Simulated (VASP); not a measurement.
# LaRu2 (Fd-3m) in VASP: single point with PBE

Aim: the single point of LaRu2 with PBE.

Program: VASP 6.6.1. These are calculated values, not measurements. Logs are shortened: lines on timing, memory, paths and dates and some standing lists are left out, and cuts for length are marked.

## 1. The structure

Symmetry: Fd-3m, No. 227, cubic system. Conventional cell: a = 7.710 Å, b = 7.710 Å, c = 7.710 Å, α = 90.00°, β = 90.00°, γ = 90.00°. La (site symmetry -43m) is surrounded by 12 Ru at 3.20 Å and 4 La at 3.34 Å. Around Ru (site symmetry -3m) lie 6 Ru at 2.73 Å.

## 2. Single point, PBE

The input, INCAR:

```
PREC = Accurate ; ENCUT = 520
EDIFF = 1E-7 ; ISMEAR = -1
SIGMA = 0.1 ; LREAL = F
LASPH = T ; NELM = 100
ALGO = Normal ; ISIF = 2
LWAVE = F ; LCHARG = F
GGA = PE ; NBANDS = 48
```

The input, KPOINTS:

```
regular mesh
0
Gamma
  5 5 5
```

The input, POSCAR:

```
LaRu2
1.0
    0.0000000000      3.8550000000      3.8550000000
    3.8550000000      0.0000000000      3.8550000000
    3.8550000000      3.8550000000      0.0000000000
La Ru
2 4
Direct
    0.0000000000      0.0000000000      0.0000000000
    0.2500000000      0.2500000000      0.2500000000
    0.6250000000      0.6250000000      0.6250000000
    0.1250000000      0.6250000000      0.6250000000
    0.6250000000      0.6250000000      0.1250000000
    0.6250000000      0.1250000000      0.6250000000
```

Potentials or basis: VASP PAW PBE potentials, release 64 (La, Ru_pv).

On the command line:

```sh
cat potpaw_PBE.64/La/POTCAR potpaw_PBE.64/Ru_pv/POTCAR > POTCAR
mpirun -np 1 vasp_std > vasp.out
```

OUTCAR:

```text
PREC = Accurate
   ENCUT = 520
   EDIFF = 1E-7
   ISMEAR = -1
   LREAL = F
   LASPH = T
   NELM = 100
   ISIF = 2
   GGA = PE

 ion  position               nearest neighbor table
   1  0.000  0.000  0.000-   3 3.20   5 3.20   6 3.20   3 3.20   4 3.20   5 3.20   3 3.20   4 3.20
                             6 3.20   4 3.20   5 3.20   6 3.20   2 3.34   2 3.34   2 3.34   2 3.34
   2  0.250  0.250  0.250-   4 3.20   5 3.20   6 3.20   3 3.20   4 3.20   6 3.20   3 3.20   4 3.20
                             5 3.20   3 3.20   5 3.20   6 3.20   1 3.34   1 3.34   1 3.34   1 3.34
   3  0.625  0.625  0.625-   4 2.73   5 2.73   6 2.73   5 2.73   6 2.73   4 2.73   1 3.20   2 3.20
                             1 3.20   2 3.20   1 3.20   2 3.20
   4  0.125  0.625  0.625-   3 2.73   5 2.73   6 2.73   3 2.73   5 2.73   6 2.73   2 3.20   1 3.20
                             1 3.20   2 3.20   2 3.20   1 3.20
   5  0.625  0.625  0.125-   3 2.73   3 2.73   4 2.73   6 2.73   6 2.73   4 2.73   1 3.20   2 3.20
                             1 3.20   2 3.20   1 3.20   2 3.20
   6  0.625  0.125  0.625-   3 2.73   5 2.73   3 2.73   4 2.73   5 2.73   4 2.73   2 3.20   1 3.20
                             2 3.20   2 3.20   1 3.20   1 3.20

  LATTYP: Found a face centered cubic cell.
 ALAT       =     7.7100000000

  Lattice vectors:

 A1 = (   0.0000000000,   3.8550000000,   3.8550000000)
 A2 = (   3.8550000000,   0.0000000000,   3.8550000000)
 A3 = (   3.8550000000,   3.8550000000,   0.0000000000)

Analysis of symmetry for initial positions (statically):
=====================================================================
 Subroutine PRICEL returns:
 Original cell was already a primitive cell.

 Routine SETGRP: Setting up the symmetry group for a
 face centered cubic supercell.

 Subroutine GETGRP returns: Found 48 space group operations
 (whereof 24 operations were pure point group operations)
 out of a pool of 48 trial point group operations.

The static configuration has the point symmetry T_d .
 The point group associated with its full space group is O_h .

Analysis of symmetry for dynamics (positions and initial velocities):
=====================================================================
 Subroutine PRICEL returns:
 Original cell was already a primitive cell.

 Routine SETGRP: Setting up the symmetry group for a
 face centered cubic supercell.

 Subroutine GETGRP returns: Found 48 space group operations
 (whereof 24 operations were pure point group operations)
 out of a pool of 48 trial point group operations.

The dynamic configuration has the point symmetry T_d .
 The point group associated with its full space group is O_h .

 Subroutine INISYM returns: Found 48 space group operations
 (whereof 24 operations are pure point group operations),
 and found     1 'primitive' translations

----------------------------------------------------------------------------------------

                                     Primitive cell

  volume of cell :     114.5785

  direct lattice vectors                    reciprocal lattice vectors
     0.000000000  3.855000000  3.855000000    -0.129701686  0.129701686  0.129701686
     3.855000000  0.000000000  3.855000000     0.129701686 -0.129701686  0.129701686
     3.855000000  3.855000000  0.000000000     0.129701686  0.129701686 -0.129701686

  length of vectors
     5.451793283  5.451793283  5.451793283     0.224649910  0.224649910  0.224649910

  position of ions in fractional coordinates (direct lattice)
     0.000000000  0.000000000  0.000000000
     0.250000000  0.250000000  0.250000000
     0.625000000  0.625000000  0.625000000
     0.125000000  0.625000000  0.625000000
     0.625000000  0.625000000  0.125000000
     0.625000000  0.125000000  0.625000000

  ion indices of the primitive-cell ions
   primitive index   ion index
                 1           1
                 2           2
                 3           3
                 4           4
                 5           5
                 6           6

----------------------------------------------------------------------------------------

 KPOINTS: regular mesh

Automatic generation of k-mesh.
 Grid dimensions read from file:
 generate k-points for:    5    5    5

 Generating k-lattice:

  Cartesian coordinates                     Fractional coordinates (reciprocal lattice)
    -0.025940337  0.025940337  0.025940337     0.200000000  0.000000000  0.000000000
     0.025940337 -0.025940337  0.025940337     0.000000000  0.200000000  0.000000000
     0.025940337  0.025940337 -0.025940337     0.000000000  0.000000000  0.200000000

  Length of vectors
     0.044929982  0.044929982  0.044929982

  Shift w.r.t. Gamma in fractional coordinates (k-lattice)
     0.000000000  0.000000000  0.000000000

 Subroutine IBZKPT returns following result:
 ===========================================

 Found     10 irreducible k-points:

 Following reciprocal coordinates:
            Coordinates               Weight
  0.000000  0.000000  0.000000      1.000000
  0.200000  0.000000  0.000000      8.000000
  0.400000  0.000000  0.000000      8.000000
  0.200000  0.200000  0.000000      6.000000
  0.400000  0.200000  0.000000     24.000000
 -0.400000  0.200000  0.000000     24.000000
 -0.200000  0.200000  0.000000     12.000000
  0.400000  0.400000  0.000000      6.000000
 -0.400000  0.400000  0.000000     12.000000
 -0.400000  0.400000  0.200000     24.000000
   k-points           NKPTS =     10   k-points in BZ     NKDIM =     10   number of bands    NBANDS=     48
   number of dos      NEDOS =    301   number of ions     NIONS =      6
   total plane-waves  NPLWV =  74088
   dimension x,y,z NGX =    42 NGY =   42 NGZ =   42
   dimension x,y,z NGXF=    84 NGYF=   84 NGZF=   84
   ions per type =               2   4
   NGX,Y,Z   is equivalent  to a cutoff of  12.81, 12.81, 12.81 a.u.
   NGXF,Y,Z  is equivalent  to a cutoff of  25.61, 25.61, 25.61 a.u.
 SYSTEM =  unknown system
   PREC   = accura    normal or accurate (medium, high low for compatibility)
   ISTART =      0    job   : 0-new  1-cont  2-samecut
   ICHARG =      2    charge: 1-file 2-atom 10-const
   ISPIN  =      1    spin polarized calculation?
   LNONCOLLINEAR =      F non collinear calculations
   LSORBIT =      F    spin-orbit coupling
   LASPH  =      T    aspherical Exc in radial PAW
   ENCUT  =  520.0 eV  38.22 Ry    6.18 a.u.  10.14 10.14 10.14*2*pi/ulx,y,z
   NELM   =    100;   NELMIN=  2; NELMDL= -5     # of ELM steps
   EDIFF  = 0.1E-06   stopping-criterion for ELM
   LREAL  =      F    real-space projection
   EDIFFG = 0.1E-05   stopping-criterion for IOM
   NSW    =      0    number of steps for IOM
   IBRION =     -1    ionic relax: 0-MD 1-quasi-New 2-CG
   NFREE  =      0    steps in history (QN), initial steepest desc. (CG)
   ISIF   =      2    stress and relaxation
   ISYM   =      2    0-nonsym 1-usesym 2-fastsym
   POTIM  = 0.5000    time-step for ionic-motion
   TEBEG  =    0.0;   TEEND  =   0.0 temperature during run
   PSTRESS=    0.0 pullay stress
   NELECT =      78.0000    total number of electrons
   NUPDOWN=      -1.0000    fix difference up-down
   EMIN   =  10.00;   EMAX   =-10.00  energy-range for DOS
   EFERMI =   0.00;   METHOD = LEGACY
   ISMEAR =    -1;   SIGMA  =   0.10  broadening in eV -4-tet -1-fermi 0-gaus
   EFERMI_NEDOS =   21; number of points for ismear=-14 and -15
   IALGO  =     38    algorithm
   IMIX   =      4    mixing-type and parameters
     AMIX     =   0.40;   BMIX     =  1.00
     AMIX_MAG =   1.60;   BMIX_MAG =  1.00
  volume/ion in A,a.u.               =      19.10       128.87
  Fermi-wavevector in a.u.,A,eV,Ry     =   1.440142  2.721474 28.218605  2.074009
  Thomas-Fermi vector in A             =   2.558919
   LORBIT       =      0    0 simple, 1 ext, 2 COOP (PROOUT), +10 PAW based schemes
   GGA     = PE    functional components
   LHFCALC =     F    Hartree Fock is set to
   AEXX    =    0.0000 exact exchange contribution
   IVDW    =     0    specifies the selected vdW correction
   LEPSILON=     F    determine dielectric tensor
   LRPA    =     F    only Hartree local field effects (RPA)
 non-spin polarized calculation
  energy-cutoff  :      520.00
  volume of cell :      114.58
 maximum number of plane-waves:      3119
 NGX is ok and might be reduce to    42
   NGX = 21   NGY = 21   NGZ = 21

 number of electron      78.0000018 magnetization

 Free energy of the ion-electron system (eV)
  ---------------------------------------------------
  ext. energy  EPLUGINS =         0.00000000
  ---------------------------------------------------
  free energy    TOTEN  =       -47.43390065 eV

  energy without entropy =      -47.17354184  energy(sigma->0) =      -47.30372125

 E-fermi :  10.7862     XC(G=0): -12.2410

 val. band max:       10.7604461638   @ k =   0.4000   0.4000   0.0000
 cond. band min:      10.7940732465   @ k =   0.0000   0.0000   0.0000
 fundamental gap:      0.0336270826
 Fermi energy:        10.7862323505

 k-point     1 :       0.0000    0.0000    0.0000
  band No.  band energies     occupation
      1     -32.0075      2.00000
      2     -31.5554      2.00000
      3     -31.5554      2.00000
      4     -31.5554      2.00000
      5     -31.3843      2.00000
      6     -31.3843      2.00000
[... 40 lines left out ...]
     47      13.0809      0.00000
     48      13.6077      0.00000

 k-point     2 :       0.2000    0.0000    0.0000
  band No.  band energies     occupation
      1     -31.9639      2.00000
      2     -31.5495      2.00000
      3     -31.5367      2.00000
      4     -31.5367      2.00000
      5     -31.3729      2.00000
      6     -31.3729      2.00000
[... 40 lines left out ...]
     47      13.0852      0.00000
     48      13.6129      0.00000

 k-point     3 :       0.4000    0.0000    0.0000
  band No.  band energies     occupation
      1     -31.8812      2.00000
      2     -31.5258      2.00000
      3     -31.5068      2.00000
      4     -31.5068      2.00000
      5     -31.3265      2.00000
      6     -31.3265      2.00000
[... 346 lines left out ...]
     47      13.5066      0.00000
     48      13.6867      0.00000

 k-point    10 :      -0.4000    0.4000    0.2000
  band No.  band energies     occupation
      1     -31.7797      2.00000
      2     -31.6370      2.00000
      3     -31.4468      2.00000
      4     -31.4413      2.00000
      5     -31.3581      2.00000
      6     -31.3429      2.00000
[... 40 lines left out ...]
     47      13.4218      0.00000
     48      13.6364      0.00000

------------------------ aborting loop because EDIFF is reached ----------------------------------------

  FORCE on cell =-STRESS in cart. coord.  units (eV):
  Direction    XX          YY          ZZ          XY          YZ          ZX
  --------------------------------------------------------------------------------------
  -------------------------------------------------------------------------------------
  Total        0.0556369      0.0556369      0.0556369      0.0000000     -0.0000000      0.0000000
  in kB        0.7779838      0.7779838      0.7779838      0.0000000     -0.0000000      0.0000000
  external PRESSURE =       0.7779838 kB  Pullay stress =       0.0000000 kB

 VOLUME and BASIS-vectors are now :
 -----------------------------------------------------------------------------
  energy-cutoff  :      520.00
  volume of cell :      114.58
      direct lattice vectors                 reciprocal lattice vectors
     0.000000000  3.855000000  3.855000000    -0.129701686  0.129701686  0.129701686
     3.855000000  0.000000000  3.855000000     0.129701686 -0.129701686  0.129701686
     3.855000000  3.855000000  0.000000000     0.129701686  0.129701686 -0.129701686

 POSITION                                       TOTAL-FORCE (eV/Angst)
 -----------------------------------------------------------------------------------
      0.00000      0.00000      0.00000         0.000000      0.000000      0.000000
      1.92750      1.92750      1.92750        -0.000000     -0.000000     -0.000000
      4.81875      4.81875      4.81875         0.000000     -0.000000      0.000000
      4.81875      2.89125      2.89125         0.000000     -0.000000      0.000000
      2.89125      2.89125      4.81875         0.000000     -0.000000      0.000000
      2.89125      4.81875      2.89125         0.000000     -0.000000      0.000000
 -----------------------------------------------------------------------------------
    total drift:                                0.000000      0.000000      0.000000

  FREE ENERGIE OF THE ION-ELECTRON SYSTEM (eV)
  ---------------------------------------------------
  free  energy   TOTEN  =       -47.4339006535 eV

  energy  without entropy=      -47.1735418448  energy(sigma->0) =      -47.30372125
```

Wall time 64 s (1 thread of Intel Xeon 6975P-C (Granite Rapids), shared host); peak memory 0.27 GiB.

Results:

```
Free energy            : -47.4339 eV
Pressure               : 0.1 GPa
Band gap on the k mesh : none (metal or under the smearing width)
```
